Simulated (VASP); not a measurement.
# InBi (F-43m) in VASP: a series of runs

Runs on InBi. Level: r2SCAN. Tasks: single point.

Program: VASP 6.6.1. These are calculated values, not measurements. Logs are shortened: lines on timing, memory, paths and dates and some standing lists are left out, and cuts for length are marked.

### Step 1. The cell of the first run

The structure is cubic, space group F-43m (No. 216). Conventional cell: a = 6.767 Å, b = 6.767 Å, c = 6.767 Å, α = 90.00°, β = 90.00°, γ = 90.00°. Within 3.9 Å of In (site symmetry -43m) lie 4 Bi at 2.93 Å. Within 3.9 Å of Bi (site symmetry -43m) lie 4 In at 2.93 Å.

### Step 2. Single point, r2SCAN

The input, POSCAR:

```
InBi
1.0
    0.0000000000      3.3835383100      3.3835383100
    3.3835383100      0.0000000000      3.3835383100
    3.3835383100      3.3835383100      0.0000000000
In Bi
1 1
Direct
    0.0000000000      0.0000000000      0.0000000000
    0.2500000000      0.2500000000      0.2500000000
```

The input, INCAR.step1:

```
PREC     = Accurate       # precision mode
ENCUT    = 520            # plane-wave cutoff, eV
ISMEAR   = 0              # smearing method
SIGMA    = 0.15           # smearing width, eV
LREAL    = False          # projectors in reciprocal space
LASPH    = True           # aspherical terms in the spheres
NELM     = 100            # most SCF steps
NBANDS   = 21             # bands
GGA      = PE             # functional
ALGO     = Normal         # electronic algorithm
EDIFF    = 1E-4           # SCF threshold, eV
LWAVE    = True           # write WAVECAR
LCHARG   = False          # write CHGCAR
```

The input, INCAR.step2:

```
PREC     = Accurate       # precision mode
ENCUT    = 520            # plane-wave cutoff, eV
EDIFF    = 1E-7           # SCF threshold, eV
ISMEAR   = 0              # smearing method
SIGMA    = 0.15           # smearing width, eV
LREAL    = False          # projectors in reciprocal space
LASPH    = True           # aspherical terms in the spheres
NELM     = 100            # most SCF steps
ALGO     = Normal         # electronic algorithm
ISIF     = 2              # what is computed and relaxed
LWAVE    = False          # write WAVECAR
LCHARG   = True           # write CHGCAR
METAGGA  = R2SCAN         # meta-GGA
LMIXTAU  = True         
LELF     = True           # ELF
LVHAR    = True         
NBANDS   = 21             # bands
ISTART   = 1
```

The input, KPOINTS:

```
Automatic mesh
0
Gamma
  14 14 14
```

Potentials or basis: VASP PAW PBE potentials, release 64 (In_d, Bi_d).

Run with:

```bash
$ cat potpaw_PBE.64/In_d/POTCAR potpaw_PBE.64/Bi_d/POTCAR > POTCAR
$ cp INCAR.step1 INCAR
$ mpirun -np 1 vasp_std > vasp.out
$ cp INCAR.step2 INCAR
$ mpirun -np 1 vasp_std > vasp.out
```

OUTCAR:

```text
PREC = Accurate
   ENCUT = 520
   EDIFF = 1E-7
   ISMEAR = 0
   LREAL = False
   LASPH = True
   NELM = 100
   ISIF = 2
   METAGGA = R2SCAN
   ISTART = 1

 ion  position               nearest neighbor table
   1  0.000  0.000  0.000-   2 2.93   2 2.93   2 2.93   2 2.93
   2  0.250  0.250  0.250-   1 2.93   1 2.93   1 2.93   1 2.93

  LATTYP: Found a face centered cubic cell.
 ALAT       =     6.7670766200

  Lattice vectors:

 A1 = (   0.0000000000,   3.3835383100,   3.3835383100)
 A2 = (   3.3835383100,   0.0000000000,   3.3835383100)
 A3 = (   3.3835383100,   3.3835383100,   0.0000000000)

Analysis of symmetry for initial positions (statically):
=====================================================================
 Subroutine PRICEL returns:
 Original cell was already a primitive cell.

 Routine SETGRP: Setting up the symmetry group for a
 face centered cubic supercell.

 Subroutine GETGRP returns: Found 24 space group operations
 (whereof 24 operations were pure point group operations)
 out of a pool of 48 trial point group operations.

The static configuration has the point symmetry T_d .

Analysis of symmetry for dynamics (positions and initial velocities):
=====================================================================
 Subroutine PRICEL returns:
 Original cell was already a primitive cell.

 Routine SETGRP: Setting up the symmetry group for a
 face centered cubic supercell.

 Subroutine GETGRP returns: Found 24 space group operations
 (whereof 24 operations were pure point group operations)
 out of a pool of 48 trial point group operations.

The dynamic configuration has the point symmetry T_d .

 Subroutine INISYM returns: Found 24 space group operations
 (whereof 24 operations are pure point group operations),
 and found     1 'primitive' translations

----------------------------------------------------------------------------------------

                                     Primitive cell

  volume of cell :      77.4717

  direct lattice vectors                    reciprocal lattice vectors
     0.000000000  3.383538310  3.383538310    -0.147774298  0.147774298  0.147774298
     3.383538310  0.000000000  3.383538310     0.147774298 -0.147774298  0.147774298
     3.383538310  3.383538310  0.000000000     0.147774298  0.147774298 -0.147774298

  length of vectors
     4.785045767  4.785045767  4.785045767     0.255952593  0.255952593  0.255952593

  position of ions in fractional coordinates (direct lattice)
     0.000000000  0.000000000  0.000000000
     0.250000000  0.250000000  0.250000000

  ion indices of the primitive-cell ions
   primitive index   ion index
                 1           1
                 2           2

----------------------------------------------------------------------------------------

 KPOINTS: Automatic mesh

Automatic generation of k-mesh.
 Grid dimensions read from file:
 generate k-points for:   14   14   14

 Generating k-lattice:

  Cartesian coordinates                     Fractional coordinates (reciprocal lattice)
    -0.010555307  0.010555307  0.010555307     0.071428571  0.000000000  0.000000000
     0.010555307 -0.010555307  0.010555307     0.000000000  0.071428571  0.000000000
     0.010555307  0.010555307 -0.010555307     0.000000000  0.000000000  0.071428571

  Length of vectors
     0.018282328  0.018282328  0.018282328

  Shift w.r.t. Gamma in fractional coordinates (k-lattice)
     0.000000000  0.000000000  0.000000000

 Subroutine IBZKPT returns following result:
 ===========================================

 Found    104 irreducible k-points:

 Following reciprocal coordinates:
            Coordinates               Weight
  0.000000  0.000000  0.000000      1.000000
  0.071429  0.000000  0.000000      8.000000
  0.142857  0.000000  0.000000      8.000000
  0.214286  0.000000  0.000000      8.000000
  0.285714  0.000000  0.000000      8.000000
  0.357143  0.000000  0.000000      8.000000
[... 16 lines left out ...]
  0.214286  0.142857  0.000000     24.000000
  0.285714  0.142857  0.000000     24.000000
 [... further k-points ...]
   k-points           NKPTS =    104   k-points in BZ     NKDIM =    104   number of bands    NBANDS=     21
   number of dos      NEDOS =    301   number of ions     NIONS =      2
   total plane-waves  NPLWV =  46656
   dimension x,y,z NGX =    36 NGY =   36 NGZ =   36
   dimension x,y,z NGXF=    72 NGYF=   72 NGZF=   72
   ions per type =               1   1
   NGX,Y,Z   is equivalent  to a cutoff of  12.51, 12.51, 12.51 a.u.
   NGXF,Y,Z  is equivalent  to a cutoff of  25.01, 25.01, 25.01 a.u.
 SYSTEM =  unknown system
   PREC   = accura    normal or accurate (medium, high low for compatibility)
   ISTART =      1    job   : 0-new  1-cont  2-samecut
   ICHARG =      0    charge: 1-file 2-atom 10-const
   ISPIN  =      1    spin polarized calculation?
   LNONCOLLINEAR =      F non collinear calculations
   LSORBIT =      F    spin-orbit coupling
   LASPH  =      T    aspherical Exc in radial PAW
   ENCUT  =  520.0 eV  38.22 Ry    6.18 a.u.   8.90  8.90  8.90*2*pi/ulx,y,z
   NELM   =    100;   NELMIN=  2; NELMDL=  0     # of ELM steps
   EDIFF  = 0.1E-06   stopping-criterion for ELM
   LREAL  =      F    real-space projection
   EDIFFG = 0.1E-05   stopping-criterion for IOM
   NSW    =      0    number of steps for IOM
   IBRION =     -1    ionic relax: 0-MD 1-quasi-New 2-CG
   NFREE  =      0    steps in history (QN), initial steepest desc. (CG)
   ISIF   =      2    stress and relaxation
   ISYM   =      2    0-nonsym 1-usesym 2-fastsym
   POTIM  = 0.5000    time-step for ionic-motion
   TEBEG  =    0.0;   TEEND  =   0.0 temperature during run
   PSTRESS=    0.0 pullay stress
   NELECT =      28.0000    total number of electrons
   NUPDOWN=      -1.0000    fix difference up-down
   EMIN   =  10.00;   EMAX   =-10.00  energy-range for DOS
   EFERMI =   0.00;   METHOD = LEGACY
   ISMEAR =     0;   SIGMA  =   0.15  broadening in eV -4-tet -1-fermi 0-gaus
   EFERMI_NEDOS =   21; number of points for ismear=-14 and -15
   IALGO  =     38    algorithm
   IMIX   =      4    mixing-type and parameters
     AMIX     =   0.40;   BMIX     =  1.00
     AMIX_MAG =   1.60;   BMIX_MAG =  1.00
  volume/ion in A,a.u.               =      38.74       261.40
  Fermi-wavevector in a.u.,A,eV,Ry     =   1.166129  2.203663 18.501960  1.359856
  Thomas-Fermi vector in A             =   2.302646
   LORBIT       =      0    0 simple, 1 ext, 2 COOP (PROOUT), +10 PAW based schemes
   METAGGA = R2SCAN    functional components
   LHFCALC =     F    Hartree Fock is set to
   AEXX    =    0.0000 exact exchange contribution
   IVDW    =     0    specifies the selected vdW correction
   LEPSILON=     F    determine dielectric tensor
   LRPA    =     F    only Hartree local field effects (RPA)
 non-spin polarized calculation
 Gauss-broadening in eV      SIGMA  =   0.15
  energy-cutoff  :      520.00
  volume of cell :       77.47
 maximum number of plane-waves:      2112
   NGX = 17   NGY = 17   NGZ = 17

 number of electron      27.9999996 magnetization

 Free energy of the ion-electron system (eV)
  ---------------------------------------------------
  ext. energy  EPLUGINS =         0.00000000
  ---------------------------------------------------
  free energy    TOTEN  =       -81.25036206 eV

  energy without entropy =      -81.24913322  energy(sigma->0) =      -81.24974764

 E-fermi :   4.3632     XC(G=0):  -9.1012

 val. band max:        4.3321426818   @ k =   0.0000   0.0000   0.0000
 cond. band min:       4.3868621031   @ k =   0.5000   0.0000   0.0000
 fundamental gap:      0.0547194213
 Fermi energy:         4.3632170908

 k-point     1 :       0.0000    0.0000    0.0000
  band No.  band energies     occupation
      1     -18.6962      2.00000
      2     -18.6962      2.00000
      3     -18.6962      2.00000
      4     -18.6637      2.00000
      5     -18.6637      2.00000
      6     -10.8226      2.00000
[... 13 lines left out ...]
     20      13.0962      0.00000
     21      13.0963      0.00000

 k-point     2 :       0.0714    0.0000    0.0000
  band No.  band energies     occupation
      1     -18.6962      2.00000
      2     -18.6961      2.00000
      3     -18.6961      2.00000
      4     -18.6636      2.00000
      5     -18.6636      2.00000
      6     -10.8261      2.00000
[... 13 lines left out ...]
     20      12.4946      0.00000
     21      12.4946      0.00000

 k-point     3 :       0.1429    0.0000    0.0000
  band No.  band energies     occupation
      1     -18.6962      2.00000
      2     -18.6957      2.00000
      3     -18.6957      2.00000
      4     -18.6634      2.00000
      5     -18.6634      2.00000
      6     -10.8359      2.00000
[... 13 lines left out ...]
     20      12.0644      0.00000
     21      12.0644      0.00000

 k-point     4 :       0.2143    0.0000    0.0000
  band No.  band energies     occupation
      1     -18.6961      2.00000
      2     -18.6952      2.00000
      3     -18.6952      2.00000
      4     -18.6630      2.00000
      5     -18.6630      2.00000
      6     -10.8496      2.00000
[... 13 lines left out ...]
     20      11.8990      0.00000
     21      11.8990      0.00000

 k-point     5 :       0.2857    0.0000    0.0000
  band No.  band energies     occupation
      1     -18.6961      2.00000
      2     -18.6946      2.00000
      3     -18.6946      2.00000
      4     -18.6625      2.00000
      5     -18.6625      2.00000
      6     -10.8644      2.00000
[... 13 lines left out ...]
     20      12.0537      0.00000
     21      12.0537      0.00000

 k-point     6 :       0.3571    0.0000    0.0000
  band No.  band energies     occupation
      1     -18.6961      2.00000
      2     -18.6941      2.00000
      3     -18.6941      2.00000
      4     -18.6621      2.00000
      5     -18.6621      2.00000
      6     -10.8774      2.00000
[... 13 lines left out ...]
     20      12.5149      0.00000
     21      12.5149      0.00000

 k-point     7 :       0.4286    0.0000    0.0000
  band No.  band energies     occupation
      1     -18.6960      2.00000
      2     -18.6938      2.00000
      3     -18.6938      2.00000
      4     -18.6618      2.00000
      5     -18.6618      2.00000
      6     -10.8862      2.00000
[... 13 lines left out ...]
     20      13.1611      0.00000
     21      13.1611      0.00000
[... 291 lines left out ...]
      1     -18.6962      2.00000
      2     -18.6956      2.00000
      3     -18.6952      2.00000
      4     -18.6634      2.00000
      5     -18.6629      2.00000
      6     -10.8435      2.00000
[... 13 lines left out ...]
     20      11.5944      0.00000
     21      11.9728      0.00000

 k-point    21 :      -0.0714    0.0714    0.0000
  band No.  band energies     occupation
      1     -18.6962      2.00000
      2     -18.6960      2.00000
      3     -18.6957      2.00000
      4     -18.6636      2.00000
      5     -18.6633      2.00000
      6     -10.8322      2.00000
[... 13 lines left out ...]
     20      11.9405      0.00000
     21      12.1899      0.00000

 k-point    22 :       0.1429    0.1429    0.0000
  band No.  band energies     occupation
      1     -18.6970      2.00000
      2     -18.6951      2.00000
      3     -18.6951      2.00000
      4     -18.6639      2.00000
      5     -18.6626      2.00000
      6     -10.8440      2.00000
[... 13 lines left out ...]
     20      11.1737      0.00000
     21      13.3037      0.00000

 k-point    23 :       0.2143    0.1429    0.0000
  band No.  band energies     occupation
      1     -18.6972      2.00000
      2     -18.6946      2.00000
      3     -18.6945      2.00000
      4     -18.6639      2.00000
      5     -18.6621      2.00000
      6     -10.8549      2.00000
[... 13 lines left out ...]
     20      11.6947      0.00000
     21      13.0690      0.00000

 k-point    24 :       0.2857    0.1429    0.0000
  band No.  band energies     occupation
      1     -18.6972      2.00000
      2     -18.6942      2.00000
      3     -18.6939      2.00000
      4     -18.6637      2.00000
      5     -18.6615      2.00000
      6     -10.8676      2.00000
[... 13 lines left out ...]
     20      12.2215      0.00000
     21      13.0111      0.00000

 [... further k-points ...]

------------------------ aborting loop because EDIFF is reached ----------------------------------------

  FORCE on cell =-STRESS in cart. coord.  units (eV):
  Direction    XX          YY          ZZ          XY          YZ          ZX
  --------------------------------------------------------------------------------------
  -------------------------------------------------------------------------------------
  Total       -0.0953980     -0.0953980     -0.0953980      0.0000000      0.0000000      0.0000000
  in kB       -1.9729062     -1.9729062     -1.9729062      0.0000000      0.0000000      0.0000000
  external PRESSURE =      -1.9729062 kB  Pullay stress =       0.0000000 kB

 VOLUME and BASIS-vectors are now :
 -----------------------------------------------------------------------------
  energy-cutoff  :      520.00
  volume of cell :       77.47
      direct lattice vectors                 reciprocal lattice vectors
     0.000000000  3.383538310  3.383538310    -0.147774298  0.147774298  0.147774298
     3.383538310  0.000000000  3.383538310     0.147774298 -0.147774298  0.147774298
     3.383538310  3.383538310  0.000000000     0.147774298  0.147774298 -0.147774298

 POSITION                                       TOTAL-FORCE (eV/Angst)
 -----------------------------------------------------------------------------------
      0.00000      0.00000      0.00000        -0.000000     -0.000000     -0.000000
      1.69177      1.69177      1.69177         0.000000      0.000000      0.000000
 -----------------------------------------------------------------------------------
    total drift:                               -0.000002     -0.000002     -0.000001

  FREE ENERGIE OF THE ION-ELECTRON SYSTEM (eV)
  ---------------------------------------------------
  free  energy   TOTEN  =       -81.2503620614 eV

  energy  without entropy=      -81.2491332211  energy(sigma->0) =      -81.24974764
```

Wall time 7.7 min (1 thread of Intel Xeon Platinum 8488C (Sapphire Rapids), shared host); peak memory 0.33 GiB.

Results:

| Property | Result |
| --- | --- |
| Free energy | -81.2504 eV |
| Pressure | -0.2 GPa |
| Band gap on the k mesh | zero (filled and empty bands touch) |

Levels at points of the mesh, in eV from the Fermi level:
```
           k point  band 12  band 13  band 14  band 15  band 16  band 17
(0.00, 0.00, 0.00)    -1.66    -0.03    -0.03    -0.03     3.07     3.07
(0.50, 0.00, 0.00)    -5.65    -1.00    -1.00     0.02     3.97     3.97
(0.50, 0.50, 0.00)    -5.89    -2.19    -2.19     1.31     1.44     7.97
```

Caveat: the PAW data sets were made with another functional, which shifts forces and pressure a little; spin-orbit coupling is left out, which moves the levels of the heavy elements.

(Continued in part 2 of 2.)

The gap in the log of VASP goes by the Fermi energy; the results here count the filled bands.